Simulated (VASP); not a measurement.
NaBeH3 in VASP: convergence with ENCUT

Input of the first run (ENCUT 400 eV); the others differ in this setting and in those tied to it:

The input INCAR:

```
PREC     = Accurate       # precision mode
ENCUT    = 400            # plane-wave cutoff, eV
EDIFF    = 1E-6           # SCF threshold, eV
ISMEAR   = 0              # smearing method
SIGMA    = 0.02           # smearing width, eV
LREAL    = False          # projectors in reciprocal space
LASPH    = True           # aspherical terms in the spheres
NELM     = 80             # most SCF steps
ALGO     = Normal         # electronic algorithm
ISIF     = 2              # what is computed and relaxed
LWAVE    = False          # write WAVECAR
LCHARG   = False          # write CHGCAR
GGA      = PE             # functional
NBANDS   = 14             # bands
```

Contents of KPOINTS:

```
Automatic mesh
0
Gamma
  6 6 6
```

POSCAR

```
NaBeH3
1.0
    3.3428920000      0.0000000000      0.0000000000
    0.0000000000      3.3428920000      0.0000000000
    0.0000000000      0.0000000000      3.3428920000
Na Be H
1 1 3
Direct
    0.5055970000      0.4968820000      0.5018920000
    0.0021350000      0.0053580000     -0.0021530000
   -0.0086530000      0.0015270000      0.4964620000
   -0.0001870000      0.5004790000     -0.0027550000
    0.5019830000     -0.0044830000      0.0019440000
```

Potentials or basis: VASP PAW PBE potentials, release 64 (Na_pv, Be, H_h).

Run with:

```sh
$ cat potpaw_PBE.64/Na_pv/POTCAR potpaw_PBE.64/Be/POTCAR potpaw_PBE.64/H_h/POTCAR > POTCAR
$ mpirun -np 1 vasp_std > vasp.out
```

The cell isn't the ideal one: atoms moved at random, drawn with an rms of 0.02 Å.

The cell comes from a database or a generator and needn't be the stable form of this composition.

Hardware: 1 thread of Intel(R) Xeon(R) 6975P-C (Granite Rapids), on a shared host.

Problem. The values tried are 400 eV, 500 eV, 600 eV, 700 eV, 800 eV, 900 eV, 1000 eV, 1200 eV, loosest first. From which on does the gap on the mesh stay within 0.01 eV of the tightest run that finished?

Solution. From 700 eV on.

| ENCUT | energy less the tightest run, at zero smearing (meV/atom) | gap on the mesh (eV) | SCF cycles | CPU time (s) | peak memory (GiB) |
| --- | --- | --- | --- | --- | --- |
| 400 eV | 16.13 | 0.855 | 11 | 9.2 | 0.16 |
| 500 eV | 8.22 | 0.875 | 11 | 10 | 0.17 |
| 600 eV | 4.08 | 0.896 | 11 | 19 | 0.2 |
| 700 eV | 1.90 | 0.903 | 11 | 25 | 0.22 |
| 800 eV | 0.92 | 0.906 | 11 | 22 | 0.24 |
| 900 eV | 0.41 | 0.907 | 11 | 32 | 0.28 |
| 1000 eV | 0.15 | 0.908 | 11 | 35 | 0.3 |
| 1200 eV | 0.00 | 0.908 | 11 | 58 | 0.36 |

Against the tightest run, the energy stays within 1 meV/atom from 800 eV on. The tightest run that finished is the yardstick and may itself not be fully converged.
